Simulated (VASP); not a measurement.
## Bi2SO2 under changes of volume

One of the cells (18.181 Å³/atom); the others are scaled copies at fixed shape and fractional positions:

```
Bi S O
1.0
     3.90297    0.00000    0.00000
     0.00000   12.04292    0.00000
     0.00000    0.00000    3.86805
Bi S O
4 2 4
Cartesian
  0.3148 4.2887 0.0000
  3.5882 7.7542 0.0000
  2.2663 1.7327 1.9340
  1.6367 10.3102 1.9340
  1.9515 6.0215 1.9340
  0.0000 0.0000 0.0000
  0.2303 3.0000 1.9340
  3.6727 9.0429 1.9340
  2.1818 3.0215 0.0000
  1.7212 9.0215 0.0000
```

The cell comes from a database or a generator and needn't be the stable form of this composition.

```yaml
Program: VASP 6.6.1
Functional: PBEsol
Potentials_or_basis: VASP PAW PBE potentials, release 64 (Bi_d, S, O)
Cutoff: 520 eV
k_mesh: 7 × 3 × 7
Occupations: fermi-dirac, width 0.05 eV
Spin: no spin polarisation
```

| volume (Å³/atom) | energy over the lowest point (meV/atom) | pressure (GPa) | gap on the mesh (eV) | largest force (eV/Å) |
| --- | --- | --- | --- | --- |
| 16.755 | 18.96 | 7.0 | 0.80 | 1.066 |
| 17.112 | 6.34 | 4.0 | 0.80 | 0.753 |
| 17.468 | 0.00 | 1.4 | 0.80 | 0.463 |
| 18.181 | 3.59 | -3.1 | 0.78 | 0.059 |
| 18.538 | ? | ? | ? | ? |
| 18.894 | 25.28 | -6.8 | 0.68 | 0.496 |

**Question.** What does the run at 18.538 Å³/atom give?

**Answer.** Energy over the lowest point 12.41 meV/atom; pressure -5.1 GPa; gap on the mesh 0.74 eV; largest force 0.285 eV/Å.

Worked out: A Birch-Murnaghan fit of order 3 (a polynomial in V^(-2/3)) to the other rows has its minimum at 17.69 Å³/atom with B0 = V·E''(V) = 117 GPa and B' = 4.4 at fixed shape and positions, which overstates the stiffness. It gives 12.43 meV/atom at 18.538 Å³/atom, against the run's 12.41, and -dE/dV = -4.9 GPa, against -5.1. A parabola through the other rows of the gap, of slope -2.19 eV per unit of ln V there, gives 0.73 eV, against the run's 0.74.

Energies are extrapolated to zero smearing.

Caveats: the PAW data sets were made with another functional, which shifts forces and pressure a little; spin-orbit coupling is left out, which as a rule narrows the gap of such compounds by several tenths of an eV; an odd mesh through Γ misses points on the zone boundary, where band edges often lie.

Time and hardware: 6 timed runs behind this (PBEsol equation of state; inputs of 10 atoms) took 64 s to 1.7 min of wall time each (median 78 s), on 4 MPI ranks of Intel Xeon 6975P-C (Granite Rapids). Launch command: `mpirun -np 4 vasp_std > vasp.out`. The hosts were shared, so the times are rough.
